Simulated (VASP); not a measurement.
# Li3Mg (Fm-3m) in VASP: single point with r2SCAN

Aim: the single point of Li3Mg with r2SCAN.

Program: VASP 6.6.1. These are calculated values, not measurements. Logs are shortened: lines on timing, memory, paths and dates and some standing lists are left out, and cuts for length are marked.

## 1. The cell of the first run

It takes space group Fm-3m (No. 225, cubic). The conventional cell has a = 6.858 Å, b = 6.858 Å, c = 6.858 Å, α = 90.00°, β = 90.00°, γ = 90.00°. Within 3.9 Å of Li (site symmetry -43m) lie 10 Li at 2.97 to 3.43 Å and 4 Mg at 2.97 Å. Li (site symmetry m-3m) has 8 Li at 2.97 Å and 6 Mg at 3.43 Å within 3.9 Å. Within 3.9 Å of Mg (site symmetry m-3m) lie 14 Li at 2.97 to 3.43 Å.

## 2. Single point, r2SCAN

POSCAR

```
Li3Mg
1.0
    0.0000000000      3.4288780000      3.4288780000
    3.4288780000      0.0000000000      3.4288780000
    3.4288780000      3.4288780000      0.0000000000
Li Mg
3 1
Direct
    0.2500000000      0.2500000000      0.2500000000
    0.5000000000      0.5000000000      0.5000000000
    0.7500000000      0.7500000000      0.7500000000
    0.0000000000      0.0000000000      0.0000000000
```

INCAR.step1

```
SYSTEM = Li3Mg
  ALGO = Normal
  EDIFF = 1E-4
  ENCUT = 520
  GGA = PE
  ISMEAR = -1
  LASPH = .True.
  LCHARG = .False.
  LREAL = .False.
  LWAVE = .True.
  NBANDS = 14
  NELM = 80
  PREC = Accurate
  SIGMA = 0.1
```

INCAR.step2

```
SYSTEM = Li3Mg
  ALGO = Normal
  EDIFF = 1E-6
  ENCUT = 520
  ISIF = 2
  ISMEAR = -1
  ISTART = 1
  LASPH = .True.
  LCHARG = .False.
  LMIXTAU = .True.
  LREAL = .False.
  LWAVE = .False.
  METAGGA = R2SCAN
  NBANDS = 14
  NELM = 80
  PREC = Accurate
  SIGMA = 0.1
```

KPOINTS

```
k-points
0
Gamma
  6 6 6
  0 0 0
```

Potentials or basis: VASP PAW PBE potentials, release 64 (Li_sv, Mg).

Run with:

```console
$ cat potpaw_PBE.64/Li_sv/POTCAR potpaw_PBE.64/Mg/POTCAR > POTCAR
$ cp INCAR.step1 INCAR
$ mpirun -np 1 vasp_std > vasp.out
$ cp INCAR.step2 INCAR
$ mpirun -np 1 vasp_std > vasp.out
```

OUTCAR:

```text
SYSTEM = Li3Mg
   EDIFF = 1E-6
   ENCUT = 520
   ISIF = 2
   ISMEAR = -1
   ISTART = 1
   LASPH = .True.
   LREAL = .False.
   METAGGA = R2SCAN
   NELM = 80
   PREC = Accurate

 ion  position               nearest neighbor table
   1  0.250  0.250  0.250-   4 2.97   4 2.97   4 2.97   4 2.97
   2  0.500  0.500  0.500-
   3  0.750  0.750  0.750-   4 2.97   4 2.97   4 2.97   4 2.97
   4  0.000  0.000  0.000-   3 2.97   3 2.97   3 2.97   1 2.97   3 2.97   1 2.97   1 2.97   1 2.97

  LATTYP: Found a face centered cubic cell.
 ALAT       =     6.8577560000

  Lattice vectors:

 A1 = (   0.0000000000,   3.4288780000,   3.4288780000)
 A2 = (   3.4288780000,   0.0000000000,   3.4288780000)
 A3 = (   3.4288780000,   3.4288780000,   0.0000000000)

Analysis of symmetry for initial positions (statically):
=====================================================================
 Subroutine PRICEL returns:
 Original cell was already a primitive cell.

 Routine SETGRP: Setting up the symmetry group for a
 face centered cubic supercell.

 Subroutine GETGRP returns: Found 48 space group operations
 (whereof 48 operations were pure point group operations)
 out of a pool of 48 trial point group operations.

The static configuration has the point symmetry O_h .

Analysis of symmetry for dynamics (positions and initial velocities):
=====================================================================
 Subroutine PRICEL returns:
 Original cell was already a primitive cell.

 Routine SETGRP: Setting up the symmetry group for a
 face centered cubic supercell.

 Subroutine GETGRP returns: Found 48 space group operations
 (whereof 48 operations were pure point group operations)
 out of a pool of 48 trial point group operations.

The dynamic configuration has the point symmetry O_h .

 Subroutine INISYM returns: Found 48 space group operations
 (whereof 48 operations are pure point group operations),
 and found     1 'primitive' translations

----------------------------------------------------------------------------------------

                                     Primitive cell

  volume of cell :      80.6280

  direct lattice vectors                    reciprocal lattice vectors
     0.000000000  3.428878000  3.428878000    -0.145820295  0.145820295  0.145820295
     3.428878000  0.000000000  3.428878000     0.145820295 -0.145820295  0.145820295
[... 89 lines left out ...]
   TEBEG  =    0.0;   TEEND  =   0.0 temperature during run
   PSTRESS=    0.0 pullay stress
   NELECT =      11.0000    total number of electrons
   NUPDOWN=      -1.0000    fix difference up-down
   EMIN   =  10.00;   EMAX   =-10.00  energy-range for DOS
   EFERMI =   0.00;   METHOD = LEGACY
   ISMEAR =    -1;   SIGMA  =   0.10  broadening in eV -4-tet -1-fermi 0-gaus
   EFERMI_NEDOS =   21; number of points for ismear=-14 and -15
   IALGO  =     38    algorithm
   IMIX   =      4    mixing-type and parameters
     AMIX     =   0.40;   BMIX     =  1.00
     AMIX_MAG =   1.60;   BMIX_MAG =  1.00
  volume/ion in A,a.u.               =      20.16       136.03
  Fermi-wavevector in a.u.,A,eV,Ry     =   0.842773  1.592609  9.663749  0.710266
  Thomas-Fermi vector in A             =   1.957533
   LORBIT       =      0    0 simple, 1 ext, 2 COOP (PROOUT), +10 PAW based schemes
   METAGGA = R2SCAN    functional components
   LHFCALC =     F    Hartree Fock is set to
   AEXX    =    0.0000 exact exchange contribution
   IVDW    =     0    specifies the selected vdW correction
   LEPSILON=     F    determine dielectric tensor
   LRPA    =     F    only Hartree local field effects (RPA)
 non-spin polarized calculation
  energy-cutoff  :      520.00
  volume of cell :       80.63
 maximum number of plane-waves:      2200
   NGX = 17   NGY = 17   NGZ = 17

 number of electron      10.9999973 magnetization

 Free energy of the ion-electron system (eV)
  ---------------------------------------------------
  ext. energy  EPLUGINS =         0.00000000
  ---------------------------------------------------
  free energy    TOTEN  =       -11.42443276 eV

  energy without entropy =      -11.37494095  energy(sigma->0) =      -11.39968685

 E-fermi :   1.1749     XC(G=0):  -8.0340

 val. band max:        1.0438621578   @ k =  -0.3333   0.3333   0.1667
 cond. band min:       1.2944219343   @ k =   0.5000   0.3333   0.0000
 fundamental gap:      0.2505597765
 Fermi energy:         1.1749031065

 k-point     1 :       0.0000    0.0000    0.0000
  band No.  band energies     occupation
      1     -46.7464      2.00000
      2     -46.6000      2.00000
      3     -46.5957      2.00000
      4      -3.8153      2.00000
      5       4.2540      0.00000
      6       4.2540      0.00000
      7       4.2543      0.00000
      8       4.4145      0.00000
      9       4.4145      0.00000
     10       4.4146      0.00000
     11       7.0500      0.00000
     12       7.0500      0.00000
     13       7.0505      0.00000
     14       8.3993      0.00000
[... 241 lines left out ...]
      1     -46.7453      2.00000
      2     -46.5990      2.00000
      3     -46.5980      2.00000
      4      -1.2213      2.00000
      5      -0.2591      2.00000
      6       0.3282      1.99958
      7       0.4453      1.99864
      8       4.7800      0.00000
      9       5.2578      0.00000
     10       7.6782      0.00000
     11       7.7000      0.00000
     12      10.1619      0.00000
     13      10.8968      0.00000
     14      11.4755      0.00000

------------------------ aborting loop because EDIFF is reached ----------------------------------------

  FORCE on cell =-STRESS in cart. coord.  units (eV):
  Direction    XX          YY          ZZ          XY          YZ          ZX
  --------------------------------------------------------------------------------------
  -------------------------------------------------------------------------------------
  Total        0.1111628      0.1111628      0.1111628      0.0000000      0.0000000     -0.0000000
  in kB        2.2089403      2.2089403      2.2089403      0.0000000      0.0000000     -0.0000000
  external PRESSURE =       2.2089403 kB  Pullay stress =       0.0000000 kB

 VOLUME and BASIS-vectors are now :
 -----------------------------------------------------------------------------
  energy-cutoff  :      520.00
  volume of cell :       80.63
      direct lattice vectors                 reciprocal lattice vectors
     0.000000000  3.428878000  3.428878000    -0.145820295  0.145820295  0.145820295
     3.428878000  0.000000000  3.428878000     0.145820295 -0.145820295  0.145820295
     3.428878000  3.428878000  0.000000000     0.145820295  0.145820295 -0.145820295

 POSITION                                       TOTAL-FORCE (eV/Angst)
 -----------------------------------------------------------------------------------
      1.71444      1.71444      1.71444        -0.000000     -0.000000     -0.000000
      3.42888      3.42888      3.42888        -0.000000     -0.000000      0.000000
      5.14332      5.14332      5.14332         0.000000      0.000000      0.000000
      0.00000      0.00000      0.00000        -0.000000     -0.000000     -0.000000
 -----------------------------------------------------------------------------------
    total drift:                                0.000000      0.000000      0.000000

  FREE ENERGIE OF THE ION-ELECTRON SYSTEM (eV)
  ---------------------------------------------------
  free  energy   TOTEN  =       -11.4244327552 eV

  energy  without entropy=      -11.3749409513  energy(sigma->0) =      -11.39968685
```

It took 3.4 min on 1 thread of Intel Xeon 8259CL, shared host; peak memory 0.22 GiB.

What came out:

* Free energy: -11.4244 eV
* Band gap on the k mesh: zero (an odd number of electrons rules out a gap without spin polarisation)

Caveat: the cutoff is under 1.25 times the usual one of these potentials, so pressure, stress and relaxed cells hold a basis-set (Pulay) error; the PAW data sets were made with another functional, which shifts forces and pressure a little.

The gap in the log of VASP goes by the Fermi energy; the results here count the filled bands.